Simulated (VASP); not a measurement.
# BaSr3 (C2/m) in VASP: single point with PBEsol

Aim: the single point of BaSr3 with PBEsol.

All numbers are computed with VASP 6.6.1; they aren't measurements. Logs are shortened: lines on timing, memory, paths and dates and some standing lists are left out, and cuts for length are marked.

## Step 1: The cell of the first run

The structure is monoclinic, space group C2/m (No. 12). Conventional cell: a = 11.592 Å, b = 6.693 Å, c = 6.894 Å, α = 90.00°, β = 125.26°, γ = 90.00°. Within 5.4 Å of Ba (site symmetry 2/m) lie 14 Sr at 4.10 to 4.80 Å. Within 5.4 Å of Sr (site symmetry m) lie 10 Sr at 4.10 to 4.81 Å and 4 Ba at 4.10 to 4.22 Å. Sr (site symmetry 2/m) has 8 Sr at 4.10 to 4.23 Å and 6 Ba at 4.73 to 4.80 Å within 5.4 Å.

## Step 2: Single point, PBEsol

The input, INCAR:

```
SYSTEM = BaSr3
PREC = Accurate ; ENCUT = 520
EDIFF = 1E-7 ; ISMEAR = -1
SIGMA = 0.1 ; LREAL = .FALSE.
LASPH = .TRUE. ; NELM = 100
ALGO = Normal ; ISIF = 2
LWAVE = .FALSE. ; LCHARG = .FALSE.
GGA = PS ; NBANDS = 28
```

The input, KPOINTS:

```
Automatic mesh
0
G
  5 5 5
  0 0 0
```

The input, POSCAR:

```
BaSr3
1.0
    6.6923983717     -0.0001595822      0.0608249040
    3.3460609836      5.7958667932      0.0608249040
    3.3958164445      1.9605755384      5.6706602755
Ba Sr
1 3
Direct
    0.0000000000      0.0000000000      0.0000000000
    0.2497197427      0.2497197427      0.2507502630
    0.7502802573      0.7502802573      0.7492497370
    0.5000000000      0.5000000000      0.5000000000
```

Potentials or basis: VASP PAW PBE potentials, release 64 (Ba_sv, Sr_sv).

Command:

```sh
cat potpaw_PBE.64/Ba_sv/POTCAR potpaw_PBE.64/Sr_sv/POTCAR > POTCAR
mpirun -np 1 vasp_std > vasp.out
```

OUTCAR:

```text
SYSTEM = BaSr3
   PREC = Accurate
   ENCUT = 520
   EDIFF = 1E-7
   ISMEAR = -1
   LREAL = .FALSE.
   LASPH = .TRUE.
   NELM = 100
   ISIF = 2
   GGA = PS

 ion  position               nearest neighbor table
   1  0.000  0.000  0.000-   3 4.10   2 4.10   3 4.10   2 4.10   2 4.14   3 4.14   3 4.22   2 4.22
                             4 4.73   4 4.73   4 4.80   4 4.80   4 4.80   4 4.80
   2  0.250  0.250  0.251-   4 4.10   4 4.10   1 4.10   1 4.10   4 4.14   1 4.14   1 4.22   4 4.23
                             3 4.73   3 4.74   3 4.80   3 4.80   3 4.81   3 4.81
   3  0.750  0.750  0.749-   4 4.10   4 4.10   1 4.10   1 4.10   4 4.14   1 4.14   1 4.22   4 4.23
                             2 4.73   2 4.74   2 4.80   2 4.80   2 4.81   2 4.81
   4  0.500  0.500  0.500-   2 4.10   3 4.10   2 4.10   3 4.10   2 4.14   3 4.14   2 4.23   3 4.23
                             1 4.73   1 4.73   1 4.80   1 4.80   1 4.80   1 4.80

  LATTYP: Found a base centered monoclinic cell.
 ALAT       =    11.5920527509
 B/A-ratio  =     0.5773502692
 C/A-ratio  =     0.5947464309
 COS(beta)  =    -0.5773502692

  Lattice vectors:

 A1 = (  -6.6923983717,   0.0001595822,  -0.0608249040)
 A2 = (  -3.3460609836,  -5.7958667932,  -0.0608249040)
 A3 = (   3.3958164445,   1.9605755384,   5.6706602755)

Analysis of symmetry for initial positions (statically):
=====================================================================
 Subroutine PRICEL returns:
 Original cell was already a primitive cell.

 Routine SETGRP: Setting up the symmetry group for a
 base centered monoclinic supercell.

 Subroutine GETGRP returns: Found  4 space group operations
 (whereof  4 operations were pure point group operations)
 out of a pool of  4 trial point group operations.

The static configuration has the point symmetry C_2h.

Analysis of symmetry for dynamics (positions and initial velocities):
=====================================================================
 Subroutine PRICEL returns:
 Original cell was already a primitive cell.

 Routine SETGRP: Setting up the symmetry group for a
 base centered monoclinic supercell.

 Subroutine GETGRP returns: Found  4 space group operations
 (whereof  4 operations were pure point group operations)
 out of a pool of  4 trial point group operations.

The dynamic configuration has the point symmetry C_2h.

 Subroutine INISYM returns: Found  4 space group operations
 (whereof  4 operations are pure point group operations),
 and found     1 'primitive' translations

----------------------------------------------------------------------------------------

                                     Primitive cell

  volume of cell :     218.3618

  direct lattice vectors                    reciprocal lattice vectors
     6.692398372 -0.000159582  0.060824904     0.149967356 -0.085948303 -0.060090617
     3.346060984  5.795866793  0.060824904     0.000550265  0.172849692 -0.060090617
     3.395816444  1.960575538  5.670660276    -0.001614489 -0.000932126  0.177635401

  length of vectors
     6.692674776  6.692674776  6.894332000     0.182997817  0.182997817  0.177645183

  position of ions in fractional coordinates (direct lattice)
     0.000000000  0.000000000  0.000000000
     0.249719743  0.249719743  0.250750263
     0.750280257  0.750280257  0.749249737
     0.500000000  0.500000000  0.500000000

  ion indices of the primitive-cell ions
   primitive index   ion index
                 1           1
                 2           2
                 3           3
                 4           4

----------------------------------------------------------------------------------------

 KPOINTS: Automatic mesh

Automatic generation of k-mesh.
 Grid dimensions read from file:
 generate k-points for:    5    5    5

 Generating k-lattice:

  Cartesian coordinates                     Fractional coordinates (reciprocal lattice)
     0.029993471 -0.017189661 -0.012018123     0.200000000  0.000000000  0.000000000
     0.000110053  0.034569938 -0.012018123     0.000000000  0.200000000 -0.000000000
    -0.000322898 -0.000186425  0.035527080     0.000000000  0.000000000  0.200000000

  Length of vectors
     0.036599563  0.036599563  0.035529037

  Shift w.r.t. Gamma in fractional coordinates (k-lattice)
     0.000000000  0.000000000  0.000000000

 Subroutine IBZKPT returns following result:
 ===========================================

 Found     39 irreducible k-points:

 Following reciprocal coordinates:
            Coordinates               Weight
  0.000000  0.000000  0.000000      1.000000
  0.200000 -0.000000  0.000000      4.000000
  0.400000 -0.000000  0.000000      4.000000
  0.200000  0.200000  0.000000      2.000000
  0.400000  0.200000  0.000000      4.000000
 -0.400000  0.200000 -0.000000      4.000000
[... 16 lines left out ...]
 -0.200000 -0.400000  0.200000      4.000000
 -0.200000 -0.200000  0.200000      2.000000
 [... further k-points ...]
   k-points           NKPTS =     39   k-points in BZ     NKDIM =     39   number of bands    NBANDS=     28
   number of dos      NEDOS =    301   number of ions     NIONS =      4
   total plane-waves  NPLWV = 135000
   dimension x,y,z NGX =    50 NGY =   50 NGZ =   54
   dimension x,y,z NGXF=   100 NGYF=  100 NGZF=  108
   ions per type =               1   3
   NGX,Y,Z   is equivalent  to a cutoff of  12.42, 12.42, 13.02 a.u.
   NGXF,Y,Z  is equivalent  to a cutoff of  24.84, 24.84, 26.04 a.u.
 SYSTEM =  BaSr3
   PREC   = accura    normal or accurate (medium, high low for compatibility)
   ISTART =      0    job   : 0-new  1-cont  2-samecut
   ICHARG =      2    charge: 1-file 2-atom 10-const
   ISPIN  =      1    spin polarized calculation?
   LNONCOLLINEAR =      F non collinear calculations
   LSORBIT =      F    spin-orbit coupling
   LASPH  =      T    aspherical Exc in radial PAW
   ENCUT  =  520.0 eV  38.22 Ry    6.18 a.u.  12.44 12.44 12.82*2*pi/ulx,y,z
   NELM   =    100;   NELMIN=  2; NELMDL= -5     # of ELM steps
   EDIFF  = 0.1E-06   stopping-criterion for ELM
   LREAL  =      F    real-space projection
   EDIFFG = 0.1E-05   stopping-criterion for IOM
   NSW    =      0    number of steps for IOM
   IBRION =     -1    ionic relax: 0-MD 1-quasi-New 2-CG
   NFREE  =      0    steps in history (QN), initial steepest desc. (CG)
   ISIF   =      2    stress and relaxation
   ISYM   =      2    0-nonsym 1-usesym 2-fastsym
   POTIM  = 0.5000    time-step for ionic-motion
   TEBEG  =    0.0;   TEEND  =   0.0 temperature during run
   PSTRESS=    0.0 pullay stress
   NELECT =      40.0000    total number of electrons
   NUPDOWN=      -1.0000    fix difference up-down
   EMIN   =  10.00;   EMAX   =-10.00  energy-range for DOS
   EFERMI =   0.00;   METHOD = LEGACY
   ISMEAR =    -1;   SIGMA  =   0.10  broadening in eV -4-tet -1-fermi 0-gaus
   EFERMI_NEDOS =   21; number of points for ismear=-14 and -15
   IALGO  =     38    algorithm
   IMIX   =      4    mixing-type and parameters
     AMIX     =   0.40;   BMIX     =  1.00
     AMIX_MAG =   1.60;   BMIX_MAG =  1.00
  volume/ion in A,a.u.               =      54.59       368.39
  Fermi-wavevector in a.u.,A,eV,Ry     =   0.929757  1.756985 11.761521  0.864447
  Thomas-Fermi vector in A             =   2.056073
   LORBIT       =      0    0 simple, 1 ext, 2 COOP (PROOUT), +10 PAW based schemes
   GGA     = PS    functional components
   LHFCALC =     F    Hartree Fock is set to
   AEXX    =    0.0000 exact exchange contribution
   IVDW    =     0    specifies the selected vdW correction
   LEPSILON=     F    determine dielectric tensor
   LRPA    =     F    only Hartree local field effects (RPA)
 non-spin polarized calculation
  energy-cutoff  :      520.00
  volume of cell :      218.36
 maximum number of plane-waves:      5913
 NGX is ok and might be reduce to    50
   NGX = 25   NGY = 25   NGZ = 25

 number of electron      39.9999999 magnetization

 Free energy of the ion-electron system (eV)
  ---------------------------------------------------
  ext. energy  EPLUGINS =         0.00000000
  ---------------------------------------------------
  free energy    TOTEN  =        -7.72779514 eV

  energy without entropy =       -7.54938968  energy(sigma->0) =       -7.63859241

 E-fermi :   1.6283     XC(G=0):  -7.5878

 val. band max:        1.6243117765   @ k =  -0.0000  -0.0000   0.4000
 cond. band min:       1.6361110209   @ k =   0.4000   0.2000   0.2000
 fundamental gap:      0.0117992444
 Fermi energy:         1.6283476238

 k-point     1 :       0.0000    0.0000    0.0000
  band No.  band energies     occupation
      1     -34.8098      2.00000
      2     -34.8030      2.00000
      3     -34.7801      2.00000
      4     -27.0577      2.00000
      5     -16.8603      2.00000
      6     -16.8487      2.00000
[... 20 lines left out ...]
     27       3.8531      0.00000
     28       4.1040      0.00000

 k-point     2 :       0.2000   -0.0000    0.0000
  band No.  band energies     occupation
      1     -34.8086      2.00000
      2     -34.8032      2.00000
      3     -34.7811      2.00000
      4     -27.0577      2.00000
      5     -16.8659      2.00000
      6     -16.8597      2.00000
[... 20 lines left out ...]
     27       3.8097      0.00000
     28       4.1166      0.00000

 k-point     3 :       0.4000   -0.0000    0.0000
  band No.  band energies     occupation
      1     -34.8060      2.00000
      2     -34.8040      2.00000
      3     -34.7829      2.00000
      4     -27.0578      2.00000
      5     -16.8703      2.00000
      6     -16.8616      2.00000
[... 20 lines left out ...]
     27       3.1247      0.00000
     28       3.1642      0.00000

 k-point     4 :       0.2000    0.2000    0.0000
  band No.  band energies     occupation
      1     -34.8082      2.00000
      2     -34.8034      2.00000
      3     -34.7813      2.00000
      4     -27.0577      2.00000
      5     -16.8755      2.00000
      6     -16.8566      2.00000
[... 20 lines left out ...]
     27       3.8633      0.00000
     28       4.0767      0.00000

 k-point     5 :       0.4000    0.2000    0.0000
  band No.  band energies     occupation
      1     -34.8062      2.00000
      2     -34.8038      2.00000
      3     -34.7828      2.00000
      4     -27.0578      2.00000
      5     -16.8797      2.00000
      6     -16.8642      2.00000
[... 20 lines left out ...]
     27       3.3444      0.00000
     28       3.5387      0.00000

 k-point     6 :      -0.4000    0.2000   -0.0000
  band No.  band energies     occupation
      1     -34.8049      2.00000
      2     -34.8043      2.00000
      3     -34.7837      2.00000
      4     -27.0578      2.00000
      5     -16.8747      2.00000
      6     -16.8635      2.00000
[... 463 lines left out ...]
      5     -16.8841      2.00000
      6     -16.8680      2.00000
[... 20 lines left out ...]
     27       3.3124      0.00000
     28       3.5068      0.00000

 k-point    22 :      -0.4000   -0.4000    0.2000
  band No.  band energies     occupation
      1     -34.8046      2.00000
      2     -34.8044      2.00000
      3     -34.7839      2.00000
      4     -27.0578      2.00000
      5     -16.8932      2.00000
      6     -16.8707      2.00000
[... 20 lines left out ...]
     27       3.3502      0.00000
     28       3.4534      0.00000

 k-point    23 :      -0.2000   -0.4000    0.2000
  band No.  band energies     occupation
      1     -34.8050      2.00000
      2     -34.8043      2.00000
      3     -34.7837      2.00000
      4     -27.0578      2.00000
      5     -16.8868      2.00000
      6     -16.8622      2.00000
[... 20 lines left out ...]
     27       3.1981      0.00000
     28       3.4141      0.00000

 k-point    24 :      -0.2000   -0.2000    0.2000
  band No.  band energies     occupation
      1     -34.8065      2.00000
      2     -34.8039      2.00000
      3     -34.7825      2.00000
      4     -27.0577      2.00000
      5     -16.8833      2.00000
      6     -16.8621      2.00000
[... 20 lines left out ...]
     27       3.3527      0.00000
     28       3.5156      0.00000

 [... further k-points ...]
[... 5 lines left out ...]
  --------------------------------------------------------------------------------------
  -------------------------------------------------------------------------------------
  Total       -0.1197298      0.0370490     -1.0404560     -0.1357744     -0.0887913     -0.1537910
  in kB       -0.8784885      0.2718381     -7.6340970     -0.9962121     -0.6514846     -1.1284046
  external PRESSURE =      -2.7469158 kB  Pullay stress =       0.0000000 kB

 VOLUME and BASIS-vectors are now :
 -----------------------------------------------------------------------------
  energy-cutoff  :      520.00
  volume of cell :      218.36
      direct lattice vectors                 reciprocal lattice vectors
     6.692398372 -0.000159582  0.060824904     0.149967356 -0.085948303 -0.060090617
     3.346060984  5.795866793  0.060824904     0.000550265  0.172849692 -0.060090617
     3.395816444  1.960575538  5.670660276    -0.001614489 -0.000932126  0.177635401

 POSITION                                       TOTAL-FORCE (eV/Angst)
 -----------------------------------------------------------------------------------
      0.00000      0.00000      0.00000        -0.000000      0.000000      0.000000
      3.35830      1.93892      1.45230        -0.001284     -0.000742      0.001236
     10.07597      5.81737      4.34001         0.001284      0.000742     -0.001236
      6.71714      3.87814      2.89616         0.000000     -0.000000      0.000000
 -----------------------------------------------------------------------------------
    total drift:                                0.000000      0.000000      0.000000

  FREE ENERGIE OF THE ION-ELECTRON SYSTEM (eV)
  ---------------------------------------------------
  free  energy   TOTEN  =        -7.7277951370 eV

  energy  without entropy=       -7.5493896819  energy(sigma->0) =       -7.63859241
```

Wall time 7.5 min (1 thread of AMD EPYC 7R13, shared host); peak memory 0.47 GiB.

What came out:

```
Free energy            : -7.7278 eV
Pressure               : -0.3 GPa
Band gap on the k mesh : zero (bands 20 and 21 overlap by 0.14 eV)
```

Stress tensor (GPa, compression positive):
```
-0.09 -0.10 -0.11
-0.10  0.03 -0.07
-0.11 -0.07 -0.76
```

Levels at points of the mesh, in eV from the Fermi level:
| k point | band 18 | band 19 | band 20 | band 21 | band 22 | band 23 |
| --- | --- | --- | --- | --- | --- | --- |
| (0.00, 0.00, 0.00) | -0.30 | -0.27 | 0.10 | 0.21 | 0.22 | 0.59 |

Caveat: the PAW data sets were made with another functional, which shifts forces and pressure a little; spin-orbit coupling is left out, which moves the levels of the heavy elements.
